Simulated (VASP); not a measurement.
A run of VASP 6.6.1 is set up as follows.

The input INCAR:

```
PREC = Accurate ; ENCUT = 520
EDIFF = 1E-7 ; ISMEAR = 1
SIGMA = 0.2 ; LREAL = F
LASPH = T ; NELM = 60
ALGO = Normal ; ISIF = 2
LWAVE = F ; LCHARG = F
GGA = RP ; IBRION = 2
NSW = 40 ; EDIFFG = -0.005
```

Contents of KPOINTS:

```
Automatic mesh
0
Gamma
  8 8 8
```

Contents of POSCAR:

```
Be5Pt
1.0
    0.0000000000      2.9813020700      2.9813020700
    2.9813020700      0.0000000000      2.9813020700
    2.9813020700      2.9813020700      0.0000000000
Be Pt
5 1
Direct
    0.2578225000      0.2664806100      0.2363086900
    0.6320851200      0.6407432300      0.1135208200
    0.6320851200      0.1436927400      0.6105713100
    0.0880996400      0.5418595600      0.6927191800
    0.6320851200      0.6407432300      0.6105713100
    0.0078225000      0.0164806100      0.9863086900
```

Potentials or basis: VASP PAW PBE potentials, release 64 (Be, Pt).

Command:

```sh
$ cat potpaw_PBE.64/Be/POTCAR potpaw_PBE.64/Pt/POTCAR > POTCAR
$ mpirun -np 1 vasp_std > vasp.out
```

Q: Predict the energy gained by relaxing.

A: 174.3 meV/atom.

Q: What does it give for the band gap on the k mesh?

A: 0.11 eV, indirect (least direct gap 0.74 eV).

Forces on the atoms (eV/Å):
```
Be   0.001 -0.004  0.001
Be   0.000  0.002  0.000
Be   0.001  0.000  0.001
Be   0.001  0.000 -0.002
Be  -0.002  0.000  0.001
Pt  -0.001  0.001  0.000
```

Caveat: the PAW data sets were made with another functional, which shifts forces and pressure a little; spin-orbit coupling is left out, which moves the levels of the heavy elements. A k mesh can miss the band edges.

Time and hardware: the RPBE relaxation behind this (6 atoms in its input) took 7.7 min on one MPI rank of Intel Xeon 6975P-C (Granite Rapids). The host was shared with other jobs, which can slow a run.
